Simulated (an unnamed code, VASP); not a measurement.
# Cross-check of BaTiO3 between VASP and the unnamed code

Wanted: the spread between two codes on one cell, functional and k mesh.

Method: plane waves, with VASP 6.6.1 beside it; single point at PBE and dielectric response at PBE, in the unnamed code.

The database entry behind the starting cell differs from later determinations by our own check (c/a about 0.6 % short), so it need not match the best structure at ambient conditions.

## (1) The structure

The structure is tetragonal, space group P4mm (No. 99). The conventional cell has a = 4.000 Å, b = 4.000 Å, c = 4.018 Å, α = 90.00°, β = 90.00°, γ = 90.00°. Ba has 12 O at 2.79 to 2.88 Å nearest. Nearest to Ti lie 6 O at 1.89 to 2.13 Å. Nearest to O lie 2 Ti at 2.00 Å and 4 Ba at 2.79 to 2.88 Å. O has 2 Ti at 1.89 to 2.13 Å and 4 Ba at 2.83 Å nearest. Farther neighbours and most contacts between anions are not listed.

## (2) the unnamed code: single point, PBE

The unnamed code runs on its default PAW (the set named soft_2) files.

With cell and atoms fixed, the geometry can't cause a difference; cores, projectors, grids and the points listed under the comparison can.

input.yaml reads:

```yaml
crystal:
  lattice:
    - [3.9998, 0.0, 0.0]
    - [0.0, 3.9998, 0.0]
    - [0.0, 0.0, 4.018]
  atoms:
    - { symbol: Ba, position: [0.0, 0.0, 0.0] }
    - { symbol: Ti, position: [0.5, 0.5, 0.49] }
    - { symbol: O, position: [0.0, 0.5, 0.517] }
    - { symbol: O, position: [0.5, 0.0, 0.517] }
    - { symbol: O, position: [0.5, 0.5, 0.019] }
hamiltonian:
  xc: pbe
  pseudopotentials: { kind: paw }
kpoints:
  mp_grid: { grid: [6, 6, 6] }
scf:
  occupations: { method: gaussian, width: 0.05 }
  n_extra_bands: 5
output:
  forces: true
  stress: true
  eigenvalues: true
  write_density: true
  write_potential: true
  elf: true
  volumetric_format: npy
```

Command:

```console
> dft run input.yaml --threads 2 --pin off --max-ram 4608MiB --backend cpu --events-out ev --progress --plain --runs-dir out
```

Numbers of over 12 decimals in the logs are rounded to 6 here.

Output:

```text
scf.n_extra_bands = 5 over 20 filled bands (N_el = 40.0): the run solves 25 bands
Engine: dft, aarch64-unknown-linux-gnu
Pseudopotentials: kind: paw
Pseudopotential: Ba, paw, valence charge 10, recommended cutoff 420 eV (normal), Ba.paw
Pseudopotential: Ti, paw, valence charge 12, recommended cutoff 420 eV (normal), Ti.paw
Pseudopotential: O, paw, valence charge 6, recommended cutoff 420 eV (normal), O.paw
Functional definition: PBE
  parameter kappa = 0.804
  parameter beta = 0.066725
  exchange = pbe_x(kappa = kappa, mu = beta*pi^2/3)
  correlation = pbe_c(beta = beta)
Crystal: 5 atoms, lattice volume = 64.282 Å³
Basis set: ecut = 420 eV, 1237 PW (Γ), exchange–correlation on 54×54×54 points (8 copies of the dense FFT grid, shifted against one another)
Bands: 25, of which v1, the nominal top of the filled ones, is band 20 counted from 1 (19 counted from 0)
Symmetry: 8 space group operations
Space group: P4mm (ITA 99), of the structure as read, at distance tolerance 4.0e-5 Å
k-points: 40 of 216 (time reversal used)
Non-local potential: Ba, projectors of the file, l = 0: 3, l = 1: 2, l = 2: 2, l = 3: 2
Non-local potential: Ti, projectors of the file, l = 0: 3, l = 1: 2, l = 2: 3, l = 3: 1
Non-local potential: O, projectors of the file, l = 0: 2, l = 1: 2, l = 2: 1
PAW form: soft (Blöchl's): semilocal exchange-correlation on the pseudo side does not see the compensation charge
PAW one-centre angular grid: Ba, 194 points (default); XC on 64 Gauss nodes
PAW one-centre angular grid: Ti, 590 points (default); XC on 64 Gauss nodes
PAW one-centre angular grid: O, 110 points (default); XC on 64 Gauss nodes
Initial density: superposition of atomic densities (neutral atoms: chi_scale 0, normalization atom), corrected by the library's trained network
Initial wavefunctions: pseudopotential atomic-orbital guess
Functional: x = pbe(κ = 0.804, μ = 0.219515), c = pbe(β = 0.066725)
SCF iter   1: F=—  HF=-10159.577860 eV  |F-HF|=—  |Δ(HF+E_count)|=         —  Δρ=1.60e-3  dr2=9.96e-4  ethr=1.77e-3  ⟨swp⟩=6.1  Hψ=4980  notcnv=0
preconditioner: auto → Resta (q_TF=auto, 2.521 Å⁻¹)  ε∞=5.9  [insulator: Δε(μ)=1.818 eV  Ē_g=11.890 eV  σ=0.050 eV  W_gap=1.00  n_scr=18 (ndim 8)  ℏωp=26.2 eV  f_vac=0.000  D(μ)=0.00/eV (n_scr^D=0)  ε∞_Penn≈5.9]
SCF iter   2: F=—  HF=-10159.578158 eV  |F-HF|=—  |Δ(HF+E_count)|=   2.98e-4  Δρ=7.77e-4  dr2=2.52e-4  ethr=2.49e-6  ⟨swp⟩=2.1  Hψ=1992  notcnv=0  defer=1
SCF iter   3: F=—  HF=-10159.578298 eV  |F-HF|=—  |Δ(HF+E_count)|=   1.40e-4  Δρ=1.10e-4  dr2=1.38e-5  ethr=6.31e-7  ⟨swp⟩=2.8  Hψ=1490  notcnv=0  defer=1
SCF iter   4: F=—  HF=-10159.577571 eV  |F-HF|=—  |Δ(HF+E_count)|=   7.27e-4  Δρ=5.24e-5  dr2=1.93e-6  ethr=3.44e-8  ⟨swp⟩=2.0  Hψ=1718  notcnv=0  defer=1
SCF iter   5: F=—  HF=-10159.577571 eV  |F-HF|=—  |Δ(HF+E_count)|=   2.16e-8  Δρ=1.85e-5  dr2=1.47e-7  ethr=4.82e-9  ⟨swp⟩=2.3  Hψ=1670  notcnv=0  defer=1
SCF iter   6: F=-10159.577571 eV  HF=-10159.577571 eV  |F-HF|=1.47e-9  |Δ(HF+E_count)|=   1.08e-8  Δρ=4.19e-6  dr2=6.75e-9  ethr=2.50e-10  ⟨swp⟩=11.7  Hψ=7529  notcnv=0
SCF 1 converged in 6 iterations: F = -10159.577571 eV  dr2 = 6.75e-9
  greatest PAW one-centre occupation: 0.999 electrons in one spin orbital (limit 2), on the Ti atom at site 1 (counted from 0), in its partial waves of l = 0
SCF converged after 6 iterations
Free energy (F): -10159.577571 eV
Harris-Foulkes:  -10159.577571 eV  (|F-HF|=1.47e-9)
Internal energy: -10159.577571 eV  (E = F + TS)
E sigma→0 (E₀):  -10159.577571 eV
Fermi energy:    11.220099 eV
--- Per-component energies (eV) ---
  E_band       = -141.292505
  E_kinetic    = 970.191288
  E_local      = -2101.870248  (includes V_loc(G=0)·N_el)
  E_nonlocal   = 203.558877
  E_hartree    = 821.006956
  E_xc         = -491.545716
  E_vxc        = -546.243464  (∫ρ·V_xc dr)
  E_paw        = -6744.548206  (= ΣΔE_a)
  E_vpaw       = -308.951221  (= ΣTr[D̂ρ^β])
  E_aug_tail   = 0.007416  (compensation charges beyond the density's cutoff)
  E_ewald      = -2816.377938
  E_smearing   = -0.000000  (= −TS)
  E_closure    = -0.000000  (closes the sum)
  Σ components = -10159.577571   (vs F -10159.577571, Δ=0.00e0)
--- Forces (eV/Å), atoms counted from 1 ---
  atom   1  Ba     0.00000000     0.00000000     0.04194078
  atom   2  Ti    -0.00000000     0.00000000    -0.15143538
  atom   3  O     -0.00000000    -0.00000000    -0.10101127
  atom   4  O     -0.00000000     0.00000000    -0.10101127
  atom   5  O      0.00000000     0.00000000     0.31151522
  max |Σ_I F_I| component: 1.91e-6 eV/Å
--- Stress (GPa, compression-positive) ---
        2.132982       0.000000       0.000000
        0.000000       2.132982       0.000000
        0.000000       0.000000       3.018131
  P = ⅓ Tr σ = 2.4280 GPa (24.280 kbar)
--- Band table (eV; the first three rows and the last of 40) ---
  k-point 0: bands = [... 16 lower, 9.1492, 10.0357, 10.0503, 10.0503, 12.1382, 12.3491, 12.3491, 14.3308, ... 1 higher]
  k-point 1: bands = [... 16 lower, 8.9393, 9.4845, 9.9331, 9.9331, 12.1690, 12.7848, 12.7848, 14.3299, ... 1 higher]
  k-point 2: bands = [... 16 lower, 8.5742, 8.7123, 9.7284, 9.7284, 12.2325, 13.5425, 13.5425, 14.3303, ... 1 higher]
  k-point 39: bands = [... 16 lower, 7.9500, 10.2185, 10.2185, 10.3020, 14.5084, 14.5084, 14.5103, 16.9426, ... 1 higher]
```

Run time: 8.4 s. Hardware: 2 threads of Arm Neoverse N1, shared host; peak memory 0.39 GiB; 16 s of CPU time.

In the SCF lines HF is the Harris–Foulkes energy and dr2 the Hartree energy of the density residual, in eV; the loop may stop once dr2 is under the threshold and the program's other checks hold. Hψ counts applications of the Hamiltonian.

The run ends at a pressure of 2.43 GPa, with forces up to 0.31 eV/Å.

## (3) VASP: single point, PBE

The same cell, functional, mesh and smearing now go to VASP, with its own data sets and cutoff.

Lines of VASP's logs that name or quote its potential files are left out.

INCAR reads:

```
SYSTEM = BaTiO3
PREC = Accurate
ENCUT = 520
EDIFF = 1E-07
NELM = 100
ISMEAR = 0
SIGMA = 0.05
LREAL = .FALSE.
ALGO = Normal
GGA = PE
NBANDS = 26
LASPH = .TRUE.
LORBIT = 11
LWAVE = .FALSE.
LCHARG = .FALSE.
KPAR = 4
```

POSCAR reads:

```
BaTiO3
1.0
    3.9998000000      0.0000000000      0.0000000000
    0.0000000000      3.9998000000      0.0000000000
    0.0000000000      0.0000000000      4.0180000000
Ba Ti O
1 1 3
Direct
    0.0000000000      0.0000000000      0.0000000000
    0.5000000000      0.5000000000      0.4900000000
    0.0000000000      0.5000000000      0.5170000000
    0.5000000000      0.0000000000      0.5170000000
    0.5000000000      0.5000000000      0.0190000000
```

KPOINTS reads:

```
Automatic mesh
0
Gamma
6 6 6
0 0 0
```

Potentials, in the order of the species: Ba_sv_GW, Ti_sv and O (PBE family, release 64).

Command:

```console
> mpirun -np 4 vasp_std
```

Output:

```text
[banner, memory and clock lines left out]
running    4 mpi-ranks, on    1 nodes
 distrk:  each k-point on    1 cores,    4 groups
 distr:  one band on    1 cores,    1 groups

 POSCAR found type information on POSCAR BaTiO
 POSCAR found :  3 types and       5 ions
 LDA part: xc-table for (Slater+PW92), standard interpolation
 POSCAR, INCAR and KPOINTS ok, starting setup
 FFT: planning ... GRIDC
 FFT: planning ... GRID_SOFT
 FFT: planning ... GRID
 WAVECAR not read
 entering main loop
       N       E                     dE             d eps       ncg     rms          rms(c)
DAV:   1     0.563586388659E+03    0.56359E+03   -0.19310E+04  2088   0.175E+03
DAV:   2     0.591001343964E+02   -0.50449E+03   -0.49485E+03  2408   0.575E+02
DAV:   3    -0.474101431752E+02   -0.10651E+03   -0.10227E+03  3668   0.232E+02
DAV:   4    -0.524551435185E+02   -0.50450E+01   -0.50343E+01  3416   0.552E+01
DAV:   5    -0.527978994370E+02   -0.34276E+00   -0.34262E+00  3440   0.101E+01    0.231E+01
DAV:   6    -0.416188219794E+02    0.11179E+02   -0.67915E+01  2872   0.726E+01    0.914E+00
DAV:   7    -0.417013478753E+02   -0.82526E-01   -0.14639E+01  3224   0.340E+01    0.706E+00
DAV:   8    -0.415640249875E+02    0.13732E+00   -0.68032E-01  2844   0.729E+00    0.452E+00
DAV:   9    -0.415286633220E+02    0.35362E-01   -0.57776E-01  3308   0.714E+00    0.159E+00
DAV:  10    -0.415193940925E+02    0.92692E-02   -0.17402E-01  3062   0.381E+00    0.601E-01
DAV:  11    -0.415151578192E+02    0.42363E-02   -0.27567E-02  2912   0.128E+00    0.428E-01
DAV:  12    -0.415135696141E+02    0.15882E-02   -0.79916E-03  2582   0.979E-01    0.532E-02
DAV:  13    -0.415135966345E+02   -0.27020E-04   -0.66238E-04  3400   0.248E-01    0.496E-02
DAV:  14    -0.415135823365E+02    0.14298E-04   -0.78355E-05  2738   0.722E-02    0.336E-02
DAV:  15    -0.415135808484E+02    0.14881E-05   -0.16659E-04  2936   0.131E-01    0.263E-02
DAV:  16    -0.415135696888E+02    0.11160E-04   -0.57518E-05  2552   0.878E-02    0.596E-03
DAV:  17    -0.415135694793E+02    0.20956E-06   -0.34013E-06  3504   0.211E-02    0.277E-03
DAV:  18    -0.415135694006E+02    0.78714E-07   -0.28320E-07  1968   0.498E-03
   1 F= -.41513569E+02 E0= -.41513569E+02  d E =-.725760E-16
```

OUTCAR, selected parts (step 3):

```text
ion  position               nearest neighbor table
   1  0.000  0.000  0.000-
   2  0.500  0.500  0.490-   5 1.89   4 2.00   3 2.00   4 2.00   3 2.00   5 2.13
   3  0.000  0.500  0.517-   2 2.00   2 2.00
   4  0.500  0.000  0.517-   2 2.00   2 2.00
   5  0.500  0.500  0.019-   2 1.89   2 2.13

  LATTYP: Found a simple tetragonal cell.
 ALAT       =     3.9998000000
 C/A-ratio  =     1.0045502275

 Subroutine GETGRP returns: Found  8 space group operations
 (whereof  8 operations were pure point group operations)

The static configuration has the point symmetry C_4v.

 Found     40 irreducible k-points:

   k-points           NKPTS =     40   k-points in BZ     NKDIM =     40   number of bands    NBANDS=     26

   dimension x,y,z NGX =    30 NGY =   30 NGZ =   30
   dimension x,y,z NGXF=    60 NGYF=   60 NGZF=   60

   ENCUT  =  520.0 eV  38.22 Ry    6.18 a.u.   7.44  7.44  7.47*2*pi/ulx,y,z

   NELECT =      40.0000    total number of electrons

 k-points in reciprocal lattice and weights: Automatic mesh
   0.00000000  0.00000000  0.00000000       0.005
   0.16666667  0.00000000  0.00000000       0.019
   0.33333333  0.00000000  0.00000000       0.019
   0.50000000  0.00000000  0.00000000       0.009
   0.16666667  0.16666667  0.00000000       0.019
   0.33333333  0.16666667  0.00000000       0.037
   0.50000000  0.16666667  0.00000000       0.019
   0.33333333  0.33333333  0.00000000       0.019
   0.50000000  0.33333333  0.00000000       0.019
[...]
0.50000000  0.33333333  0.50000000       0.019
   0.50000000  0.50000000  0.50000000       0.005

 average (electrostatic) potential at core
       1 -77.8389       2 -75.3112       3 -68.0531       4 -68.0531       5 -68.1672

 E-fermi :   5.6932

 k-point     1 :       0.0000    0.0000    0.0000
  band No.  band energies     occupation
    ...
     16       4.1822      2.00000
     17       4.2718      2.00000
     18       5.1572      2.00000
     19       5.1714      2.00000
     20       5.1714      2.00000
     21       7.2418      0.00000
     22       7.4545      0.00000
     23       7.4545      0.00000
     24       9.4246      0.00000
     25       9.5214      0.00000
    ...

 k-point     2 :       0.1667    0.0000    0.0000
  band No.  band energies     occupation
    ...
     16       3.9522      2.00000
     17       4.0923      2.00000
     18       4.6156      2.00000
     19       4.9554      2.00000
     20       5.0497      2.00000
     21       7.4763      0.00000
     22       7.7508      0.00000
     23       7.8050      0.00000
     24       9.4955      0.00000
     25      10.1268      0.00000
    ...

 k-point     3 :       0.3333    0.0000    0.0000
  band No.  band energies     occupation
    ...
     16       3.6804      2.00000
     17       3.7251      2.00000
     18       3.9185      2.00000
     19       4.6481      2.00000
     20       4.7478      2.00000
     21       7.5331      0.00000
     22       8.5699      0.00000
     23       8.5826      0.00000
     24       9.4926      0.00000
     25      10.9988      0.00000
    ...

  Total        0.9617736      0.9617736      1.3368513      0.0000000     -0.0000000      0.0000000
  in kB       23.9715957     23.9715957     33.3201705      0.0000000     -0.0000000      0.0000000
  external PRESSURE =      27.0877873 kB  Pullay stress =       0.0000000 kB

  energy-cutoff  :      520.00
  volume of cell :       64.28
      direct lattice vectors                 reciprocal lattice vectors
     3.999800000  0.000000000  0.000000000     0.250012501  0.000000000  0.000000000
     0.000000000  3.999800000  0.000000000     0.000000000  0.250012501  0.000000000
     0.000000000  0.000000000  4.018000000     0.000000000  0.000000000  0.248880040

 POSITION                                       TOTAL-FORCE (eV/Angst)
 -----------------------------------------------------------------------------------
      0.00000      0.00000      0.00000         0.000000     -0.000000      0.042259
      1.99990      1.99990      1.96882        -0.000000     -0.000000     -0.111210
      0.00000      1.99990      2.07731        -0.000000     -0.000000     -0.097869
      1.99990      0.00000      2.07731        -0.000000     -0.000000     -0.097869
      1.99990      1.99990      0.07634        -0.000000      0.000000      0.264690
 -----------------------------------------------------------------------------------
    total drift:                                0.000000      0.000000      0.000135

  FREE ENERGIE OF THE ION-ELECTRON SYSTEM (eV)
  ---------------------------------------------------
  free  energy   TOTEN  =       -41.5135694006 eV

  energy  without entropy=      -41.5135694006  energy(sigma->0) =      -41.51356940

 total charge
# of ion       s       p       d       f       tot
--------------------------------------------------
    1        1.800   4.582   0.120   0.026   6.528
    2        2.212   6.269   1.719   0.000  10.200
    3        1.564   3.465   0.000   0.000   5.028
    4        1.564   3.465   0.000   0.000   5.028
    5        1.567   3.465   0.000   0.000   5.032
--------------------------------------------------
tot          8.706  21.245   1.838   0.026  31.816

[... 3 further parts left out ...]
```

This run has no spin polarisation, although Ti can carry a moment.

## (4) Differences

Known differences besides the PAW data sets themselves: the cutoff is 420 eV in the unnamed code and 520 eV in VASP. Total energies have different zeros and are not compared.

Compared:

```csv
quantity,unnamed code,VASP,difference
gap on the k mesh (eV),1.836,1.815,+0.021
```

Forces (eV/Å; atoms numbered as in POSCAR):

| atom | unnamed code x, y, z | VASP x, y, z |
| --- | --- | --- |
| Ba1 | 0.000, 0.000, 0.042 | 0.000, 0.000, 0.042 |
| Ti2 | 0.000, 0.000, -0.151 | 0.000, 0.000, -0.111 |
| O3 | 0.000, 0.000, -0.101 | 0.000, 0.000, -0.098 |
| O4 | 0.000, 0.000, -0.101 | 0.000, 0.000, -0.098 |
| O5 | 0.000, 0.000, 0.312 | 0.000, 0.000, 0.265 |

The forces differ by 16 meV/Å r.m.s., which is 19.3 % of the r.m.s. force of 0.08 eV/Å (both taken over all components).

## (5) Looking for the cause

The difference is large enough to ask for its cause, so further runs change the set-up of one program at a time, as the table lists.

```
                                        run  r.m.s. force difference (meV/Å)
                                   as above                               16
   unnamed's larger PAW set (cutoff 910 eV)                               16
norm-conserving potentials (cutoff 1240 eV)                               14
```

Wall times of the further runs, in the table's order: the unnamed code 20 s and the unnamed code 30 s, on 2 threads of Arm Neoverse N1, shared host.

(Part 1 of 2 ends here.)

[Lines on the potential files, build, host, timing and source positions are cut from VASP's logs without a mark.]

[Logs are printed without paths, hosts, clocks, repeated set-up lines and the standing remarks that a program may print on its own settings, such as how far it seeks lower states.]

[Hosts, paths, dates, database ids (printed as entryN), source tags and the programs' standing remarks are cut or masked in the printed files.]
